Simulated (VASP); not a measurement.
# SnSb2Te4: zone-centre modes, functional by functional, part 3 of 3

How much do the zone-centre frequencies of SnSb2Te4 depend on the functional? The starting structure is a measured crystal structure from the Crystallography Open Database.

VASP 6.6.1.

Results so far: LDA A1g (3) 165.6 cm⁻¹; LDA at the measured cell A1g (3) 162.9 cm⁻¹.

## (4) Modes with PBEsol

Level of this step: PBEsol; plane waves and PAW (Te, Sb, Sn_d) (VASP).

PBEsol restores the gradient expansion of exchange and is tuned for the cells of solids. The cell comes from a relaxation at this level, not shown (219.68 Å³).

The input, INCAR:

```
SYSTEM = SnSb2Te4
PREC = Accurate
ENCUT = 450
EDIFF = 1E-08
NELM = 100
ISMEAR = 0
SIGMA = 0.05
LREAL = .FALSE.
ALGO = Normal
GGA = PS
NBANDS = 31
LORBIT = 11
LWAVE = .FALSE.
LCHARG = .FALSE.
KPAR = 8
IBRION = 6
NFREE = 2
POTIM = 0.015
NSW = 1
ISIF = 2
```

The input, POSCAR:

```
SnSb2Te4
1.0
    2.1611609139      3.7432405062      0.0000000000
   -2.1611609139      3.7432405062      0.0000000000
    0.0000000000     -2.4954936708     13.5775459023
Te Sb Sn
4 2 1
Direct
    0.7127280380      0.7127280380      0.1381841140
    0.2872719620      0.2872719620      0.8618158860
    0.8651127063      0.8651127063      0.5953381189
    0.1348872937      0.1348872937      0.4046618811
    0.5729077179      0.5729077179      0.7187231537
    0.4270922821      0.4270922821      0.2812768463
    0.0000000000      0.0000000000      0.0000000000
```

The input, KPOINTS:

```
Automatic mesh
0
Gamma
8 8 8
0 0 0
```

Potentials, in the order of the species: Te, Sb and Sn_d (PBE family, release 64).

Launch:

```
> mpirun -np 8 vasp_std
```

What it wrote:

```text
[banner, memory and clock lines left out]
running    8 mpi-ranks, on    1 nodes
[...]
[... a notice as in an earlier step ...]

|                                                                             |
|               ----> ADVICE to this user running VASP <----                  |
|                                                                             |
|     You enforced a specific xc type in the INCAR file but a different       |
|     [... a line on the potential file left out ...]
|     I HOPE YOU KNOW WHAT YOU ARE DOING!                                     |
|                                                                             |

 LDA part: xc-table for (Slater+PW92), standard interpolation
 POSCAR, INCAR and KPOINTS ok, starting setup
[...]
entering main loop
       N       E                     dE             d eps       ncg     rms          rms(c)
DAV:   1     0.315174751608E+03    0.31517E+03   -0.17018E+04  4038   0.126E+03
DAV:   2     0.103823843428E+02   -0.30479E+03   -0.29176E+03  4396   0.279E+02
[...]
DAV:  17    -0.286465080341E+02    0.78139E-08   -0.13355E-08  3163   0.714E-04
   1 F= -.28646508E+02 E0= -.28646463E+02  d E =-.907399E-04
[... from here on, the cycles between the ionic steps are left out ...]
   2 F= -.28646142E+02 E0= -.28646097E+02  d E =-.906787E-04
   3 F= -.28646142E+02 E0= -.28646097E+02  d E =-.906798E-04
   4 F= -.28646014E+02 E0= -.28645971E+02  d E =-.859537E-04
   5 F= -.28646032E+02 E0= -.28645987E+02  d E =-.913062E-04
   6 F= -.28646124E+02 E0= -.28646078E+02  d E =-.907457E-04
   7 F= -.28646124E+02 E0= -.28646078E+02  d E =-.907452E-04
   8 F= -.28645928E+02 E0= -.28645881E+02  d E =-.934102E-04
   9 F= -.28645888E+02 E0= -.28645847E+02  d E =-.817537E-04
  10 F= -.28646238E+02 E0= -.28646193E+02  d E =-.910312E-04
  11 F= -.28646238E+02 E0= -.28646193E+02  d E =-.910338E-04
  12 F= -.28645707E+02 E0= -.28645667E+02  d E =-.790163E-04
  13 F= -.28645697E+02 E0= -.28645653E+02  d E =-.885290E-04
  14 F= -.28646259E+02 E0= -.28646214E+02  d E =-.907670E-04
  15 F= -.28646259E+02 E0= -.28646214E+02  d E =-.907686E-04
  16 F= -.28645953E+02 E0= -.28645908E+02  d E =-.896297E-04
  17 F= -.28645953E+02 E0= -.28645908E+02  d E =-.896248E-04
 Finite differences progress:
  Degree of freedom:   8/  8
  Displacement:        2/  2
  Total:              16/ 16
```

The job ended after 11 min (8 MPI ranks of Intel Xeon 6975P-C (Granite Rapids), shared host; peak memory 16 GiB).

Parts of OUTCAR (step 4):

```text
  Total       -0.0041832     -0.0041832      0.0022898     -0.0000000      0.0000000     -0.0000000
  in kB       -0.0305095     -0.0305095      0.0167006     -0.0000000      0.0000000     -0.0000000
  external PRESSURE =      -0.0147728 kB  Pullay stress =       0.0000000 kB

 POSITION                                       TOTAL-FORCE (eV/Angst)
 -----------------------------------------------------------------------------------
      0.00000      4.99099      1.87620         0.000000      0.000000     -0.020105
      0.00000     -0.00000     11.70134         0.000000      0.000000     -0.019931
      0.00000      4.99099      8.08323         0.000000     -0.000000      0.007012
      0.00000     -0.00000      5.49432         0.000000     -0.000000      0.005380
      0.00000      2.49549      9.75850         0.000000      0.000000     -0.022757
      0.00000      2.49549      3.81905         0.000000      0.000000     -0.023233
      0.00000     -0.00000     -0.01500         0.000000     -0.000000      0.073633
 -----------------------------------------------------------------------------------
    total drift:                                0.000007      0.000038      0.000886

  FREE ENERGIE OF THE ION-ELECTRON SYSTEM (eV)
  ---------------------------------------------------
  free  energy   TOTEN  =       -28.6459530843 eV

  energy  without entropy=      -28.6458634596  energy(sigma->0) =      -28.64590827

[... 1 part as in an earlier step ...]

[... 2 further parts left out ...]
[key lines of the parts left out:]
E-fermi :   6.8207
```

With PBEsol the modes are at the top A1g (3) 163.9, A2u (3) 154.8 cm⁻¹, at the bottom A1g (1) 53.4, Eg (1) 37.2 cm⁻¹, with 8 more of the listed ones between; the largest shift is -3.9 cm⁻¹, in A1g (1), from LDA.

## (5) Modes with PBE

PBE, the usual starting point, adds the gradient of the density. The cell comes from a relaxation at this level, not shown (236.48 Å³).

INCAR: that of step 4 with these lines changed.

```diff
@@ -9,3 +9,3 @@
 ALGO = Normal
-GGA = PS
+GGA = PE
 NBANDS = 31
```

The input, POSCAR:

```
SnSb2Te4
1.0
    2.1935315264      3.7993080517      0.0000000000
   -2.1935315264      3.7993080517      0.0000000000
    0.0000000000     -2.5328720345     14.1876008723
Te Sb Sn
4 2 1
Direct
    0.7116501261      0.7116501261      0.1349503782
    0.2883498739      0.2883498739      0.8650496218
    0.8693572623      0.8693572623      0.6080717869
    0.1306427377      0.1306427377      0.3919282131
    0.5751967535      0.5751967535      0.7255902604
    0.4248032465      0.4248032465      0.2744097396
    0.0000000000      0.0000000000      0.0000000000
```

KPOINTS is that of step 4.

Launch:

```
> mpirun -np 8 vasp_std
```

What it wrote:

```text
[banner, memory and clock lines left out]
running    8 mpi-ranks, on    1 nodes
[...]
[... a notice as in an earlier step ...]

 LDA part: xc-table for (Slater+PW92), standard interpolation
 POSCAR, INCAR and KPOINTS ok, starting setup
[...]
entering main loop
       N       E                     dE             d eps       ncg     rms          rms(c)
DAV:   1     0.311092314094E+03    0.31109E+03   -0.16948E+04  4030   0.124E+03
DAV:   2     0.111769786518E+02   -0.29992E+03   -0.28691E+03  4481   0.269E+02
DAV:   3    -0.244489570906E+02   -0.35626E+02   -0.33758E+02  5127   0.101E+02
DAV:   4    -0.260750292886E+02   -0.16261E+01   -0.16043E+01  4907   0.231E+01
[...]
DAV:  17    -0.259134654423E+02   -0.29949E-07   -0.51601E-08  4607   0.926E-04    0.440E-04
DAV:  18    -0.259134654320E+02    0.10284E-07   -0.19413E-09  3044   0.256E-04    0.415E-04
DAV:  19    -0.259134654372E+02   -0.52041E-08   -0.44443E-09  2932   0.268E-04
   1 F= -.25913465E+02 E0= -.25913465E+02  d E =-.406925E-07
[... from here on, the cycles between the ionic steps are left out ...]
   2 F= -.25913146E+02 E0= -.25913146E+02  d E =-.408283E-07
   3 F= -.25913146E+02 E0= -.25913146E+02  d E =-.408404E-07
   4 F= -.25912996E+02 E0= -.25912996E+02  d E =-.526610E-07
   5 F= -.25913001E+02 E0= -.25913001E+02  d E =-.294915E-07
   6 F= -.25913137E+02 E0= -.25913137E+02  d E =-.408310E-07
   7 F= -.25913137E+02 E0= -.25913137E+02  d E =-.408365E-07
   8 F= -.25912918E+02 E0= -.25912918E+02  d E =-.192003E-07
   9 F= -.25912889E+02 E0= -.25912889E+02  d E =-.762088E-07
  10 F= -.25913244E+02 E0= -.25913244E+02  d E =-.403603E-07
  11 F= -.25913244E+02 E0= -.25913244E+02  d E =-.403602E-07
  12 F= -.25912681E+02 E0= -.25912681E+02  d E =-.656138E-07
  13 F= -.25912694E+02 E0= -.25912694E+02  d E =-.206843E-07
  14 F= -.25913255E+02 E0= -.25913255E+02  d E =-.406497E-07
  15 F= -.25913255E+02 E0= -.25913255E+02  d E =-.406440E-07
  16 F= -.25912932E+02 E0= -.25912932E+02  d E =-.397564E-07
  17 F= -.25912932E+02 E0= -.25912932E+02  d E =-.397584E-07
 Finite differences progress:
  Degree of freedom:   8/  8
  Displacement:        2/  2
  Total:              16/ 16
```

Elapsed: 12 min, on 8 MPI ranks; peak memory 17 GiB.

From OUTCAR (step 5):

```text
  Total        0.0013912      0.0013912      0.0022443     -0.0000000     -0.0000000      0.0000000
  in kB        0.0094254      0.0094254      0.0152059     -0.0000000     -0.0000000      0.0000000
  external PRESSURE =       0.0113522 kB  Pullay stress =       0.0000000 kB

 POSITION                                       TOTAL-FORCE (eV/Angst)
 -----------------------------------------------------------------------------------
      0.00000      5.06574      1.91462         0.000000      0.000000     -0.020671
      0.00000     -0.00000     12.27298         0.000000      0.000000     -0.021009
      0.00000      5.06574      8.62708         0.000000     -0.000000      0.004210
      0.00000     -0.00000      5.56052         0.000000     -0.000000      0.004709
      0.00000      2.53287     10.29439         0.000000      0.000000     -0.018756
      0.00000      2.53287      3.89322         0.000000      0.000000     -0.018458
      0.00000      0.00000     -0.01500         0.000000     -0.000000      0.069976
 -----------------------------------------------------------------------------------
    total drift:                                0.000001      0.000025      0.000898

  FREE ENERGIE OF THE ION-ELECTRON SYSTEM (eV)
  ---------------------------------------------------
  free  energy   TOTEN  =       -25.9129323766 eV

  energy  without entropy=      -25.9129323369  energy(sigma->0) =      -25.91293236

[... 1 part as in an earlier step ...]

[... 2 further parts left out ...]
[key lines of the parts left out:]
E-fermi :   5.9639
```

With PBE the modes are at the top A1g (3) 158.9, A2u (3) 151.6 cm⁻¹, at the bottom A1g (1) 44.2, Eg (1) 31.2 cm⁻¹, with 8 more of the listed ones between; the largest shift is -14.8 cm⁻¹, in Eg (3), from LDA.

## (6) Modes with PBEsol + D3(BJ)

D3 with Becke-Johnson damping keeps a finite attraction at short range. The cell comes from a relaxation at this level, not shown (209.26 Å³).

INCAR: that of step 5 with these lines changed.

```diff
@@ -9,3 +9,4 @@
 ALGO = Normal
-GGA = PE
+GGA = PS
+IVDW = 12
 NBANDS = 31
```

The input, POSCAR:

```
SnSb2Te4
1.0
    2.1298965874      3.6890891042      0.0000000000
   -2.1298965874      3.6890891042      0.0000000000
    0.0000000000     -2.4593927361     13.3161335475
Te Sb Sn
4 2 1
Direct
    0.7129950666      0.7129950666      0.1389851997
    0.2870049334      0.2870049334      0.8610148003
    0.8633632413      0.8633632413      0.5900897240
    0.1366367587      0.1366367587      0.4099102760
    0.5721863339      0.5721863339      0.7165590016
    0.4278136661      0.4278136661      0.2834409984
    0.0000000000      0.0000000000      0.0000000000
```

KPOINTS is that of step 5.

Launch:

```
> mpirun -np 8 vasp_std
```

What it wrote:

```text
[banner, memory and clock lines left out]
running    8 mpi-ranks, on    1 nodes
[...]
[... a notice as in an earlier step ...]

 [... a notice as in an earlier step ...]

 LDA part: xc-table for (Slater+PW92), standard interpolation
 POSCAR, INCAR and KPOINTS ok, starting setup
[...]
entering main loop
       N       E                     dE             d eps       ncg     rms          rms(c)
DAV:   1     0.324306192942E+03    0.32431E+03   -0.17104E+04  4030   0.128E+03
DAV:   2     0.121145690266E+02   -0.31219E+03   -0.29865E+03  4364   0.288E+02
DAV:   3    -0.267657414485E+02   -0.38880E+02   -0.36656E+02  5083   0.105E+02
DAV:   4    -0.286625131667E+02   -0.18968E+01   -0.18550E+01  4903   0.244E+01
[...]
DAV:  14    -0.285731924842E+02    0.15619E-05   -0.56275E-06  5014   0.125E-02    0.825E-03
DAV:  15    -0.285731927415E+02   -0.25728E-06   -0.11529E-06  4667   0.426E-03    0.614E-03
DAV:  16    -0.285731927483E+02   -0.67967E-08   -0.29602E-08  4473   0.991E-04
   1 F= -.31687322E+02 E0= -.31687283E+02  d E =-.764469E-04
[... from here on, the cycles between the ionic steps are left out ...]
   2 F= -.31686901E+02 E0= -.31686863E+02  d E =-.762617E-04
   3 F= -.31686901E+02 E0= -.31686863E+02  d E =-.762654E-04
   4 F= -.31686781E+02 E0= -.31686749E+02  d E =-.638652E-04
   5 F= -.31686774E+02 E0= -.31686729E+02  d E =-.886173E-04
   6 F= -.31686880E+02 E0= -.31686841E+02  d E =-.785119E-04
   7 F= -.31686880E+02 E0= -.31686841E+02  d E =-.784928E-04
   8 F= -.31686669E+02 E0= -.31686637E+02  d E =-.642333E-04
   9 F= -.31686615E+02 E0= -.31686571E+02  d E =-.885195E-04
  10 F= -.31686999E+02 E0= -.31686961E+02  d E =-.773419E-04
  11 F= -.31686999E+02 E0= -.31686961E+02  d E =-.773454E-04
  12 F= -.31686456E+02 E0= -.31686421E+02  d E =-.707040E-04
  13 F= -.31686434E+02 E0= -.31686394E+02  d E =-.787152E-04
  14 F= -.31687026E+02 E0= -.31686988E+02  d E =-.763095E-04
  15 F= -.31687026E+02 E0= -.31686988E+02  d E =-.763099E-04
  16 F= -.31686711E+02 E0= -.31686673E+02  d E =-.764812E-04
  17 F= -.31686711E+02 E0= -.31686673E+02  d E =-.764879E-04
 Finite differences progress:
  Degree of freedom:   8/  8
  Displacement:        2/  2
  Total:              16/ 16
```

Elapsed: 12 min, on 8 MPI ranks; peak memory 16 GiB; 1.5 h of CPU time.

From OUTCAR (step 6):

```text
 Edisp (eV)   -3.11413

 Edisp (eV)   -3.11413

  Total      -0.00289    -0.00289    -0.00341     0.00000    -0.00000    -0.00000
  in kB      -0.02209    -0.02209    -0.02615     0.00000    -0.00000    -0.00000
  external pressure =       -0.02 kB  Pullay stress =        0.00 kB

 POSITION                                       TOTAL-FORCE (eV/Angst)
 -----------------------------------------------------------------------------------
      0.00000      4.91879      1.85075         0.000000     -0.000000     -0.022051
      0.00000     -0.00000     11.46539         0.000000     -0.000000     -0.023771
      0.00000      4.91879      7.85771         0.000000      0.000000      0.008649
      0.00000      0.00000      5.45842         0.000000      0.000000      0.006637
      0.00000      2.45939      9.54180         0.000000     -0.000000     -0.024693
      0.00000      2.45939      3.77434         0.000000     -0.000000     -0.026307
      0.00000     -0.00000     -0.01500         0.000000      0.000000      0.081537
 -----------------------------------------------------------------------------------
    total drift:                                0.000007     -0.000062     -0.000925

  FREE ENERGIE OF THE ION-ELECTRON SYSTEM (eV)
  ---------------------------------------------------
  free  energy   TOTEN  =       -31.6867114099 eV

  energy  without entropy=      -31.6866349220  energy(sigma->0) =      -31.68667317

[... 1 part as in an earlier step ...]

[... 2 further parts left out ...]
[key lines of the parts left out:]
E-fermi :   7.5095
```

With PBEsol + D3(BJ) the modes are at the top A1g (3) 171.6, A2u (3) 161.6 cm⁻¹, at the bottom A1g (1) 63.1, Eg (1) 43.2 cm⁻¹, with 8 more of the listed ones between; the largest shift is +10.1 cm⁻¹, in Eu (2), from LDA.

## (7) Comparison

| run | A1g (3) | A2u (3) | Eg (3) | A1g (2) | Eu (2) | Eu (1) | A1g (1) | Eg (1) | core minutes |
| --- | --- | --- | --- | --- | --- | --- | --- | --- | --- |
| LDA | 165.6 | 156.3 | 117.7 | 113.3 | 63.7 | 61.3 | 57.3 | 39.0 | 87.9 |
| LDA at the measured cell | 162.9 | 154.6 | 108.3 | 109.1 | 60.6 | 59.8 | 45.8 | 33.3 | 97.6 |
| PBEsol | 163.9 | 154.8 | 114.8 | 110.9 | 63.6 | 61.4 | 53.4 | 37.2 | 87.3 |
| PBE | 158.9 | 151.6 | 102.9 | 107.0 | 59.0 | 53.2 | 44.2 | 31.2 | 98.1 |
| PBEsol + D3(BJ) | 171.6 | 161.6 | 125.6 | 118.2 | 73.8 | 64.6 | 63.1 | 43.2 | 92.3 |

Modes are in cm⁻¹, degenerate ones as one, matched between runs by symmetry and order. A number in brackets counts the listed modes of one symmetry from the lowest. The symmetry labels come from an automatic analysis and can be wrong where levels nearly coincide. Between the highest four and the lowest four, 4 more are left out. Core minutes are wall time times ranks of the run shown, on a shared host.

## (8) Results

```
A1g (3), LDA                      : 165.6 cm⁻¹
Eg (1), LDA                       : 39.0 cm⁻¹
A1g (3), LDA at the measured cell : 162.9 cm⁻¹
Eg (1), LDA at the measured cell  : 33.3 cm⁻¹
A1g (3), PBEsol                   : 163.9 cm⁻¹
Eg (1), PBEsol                    : 37.2 cm⁻¹
A1g (3), PBE                      : 158.9 cm⁻¹
Eg (1), PBE                       : 31.2 cm⁻¹
A1g (3), PBEsol + D3(BJ)          : 171.6 cm⁻¹
Eg (1), PBEsol + D3(BJ)           : 43.2 cm⁻¹
```

What this shows: Among the runs matched mode by mode, on the cells relaxed at each level, the A1g (3) mode of SnSb2Te4, the highest of the listed ones in the run with LDA, lies between 159 cm⁻¹ (PBE) and 172 cm⁻¹ (PBEsol + D3(BJ)). Among the runs matched mode by mode, on the cells relaxed at each level, the Eg (1) mode of SnSb2Te4, the lowest of the listed ones in the run with LDA, lies between 31.2 cm⁻¹ (PBE) and 43.2 cm⁻¹ (PBEsol + D3(BJ)). Taking the measured cell, +4.2 % in volume, instead of the one relaxed with LDA moves A1g (1) by -11.5 cm⁻¹. The edges differ by a +0.3 %, b +0.3 % and c +3.5 %. The run with PBEsol has no gap or one under 0.08 eV; such runs hang more on mesh and smearing. The frequencies are harmonic, and the splitting of polar modes by their long-range field is left out. Further runs on this material are not shown.

[Lines on the potential files, build, host, timing and source positions are cut from VASP's logs without a mark.]

[Logs are printed without paths, hosts, clocks, repeated set-up lines and the standing remarks that a program may print on its own settings, such as how far it seeks lower states.]

[Hosts, paths, dates, database ids (printed as entryN), source tags and the programs' standing remarks are cut or masked in the printed files.]
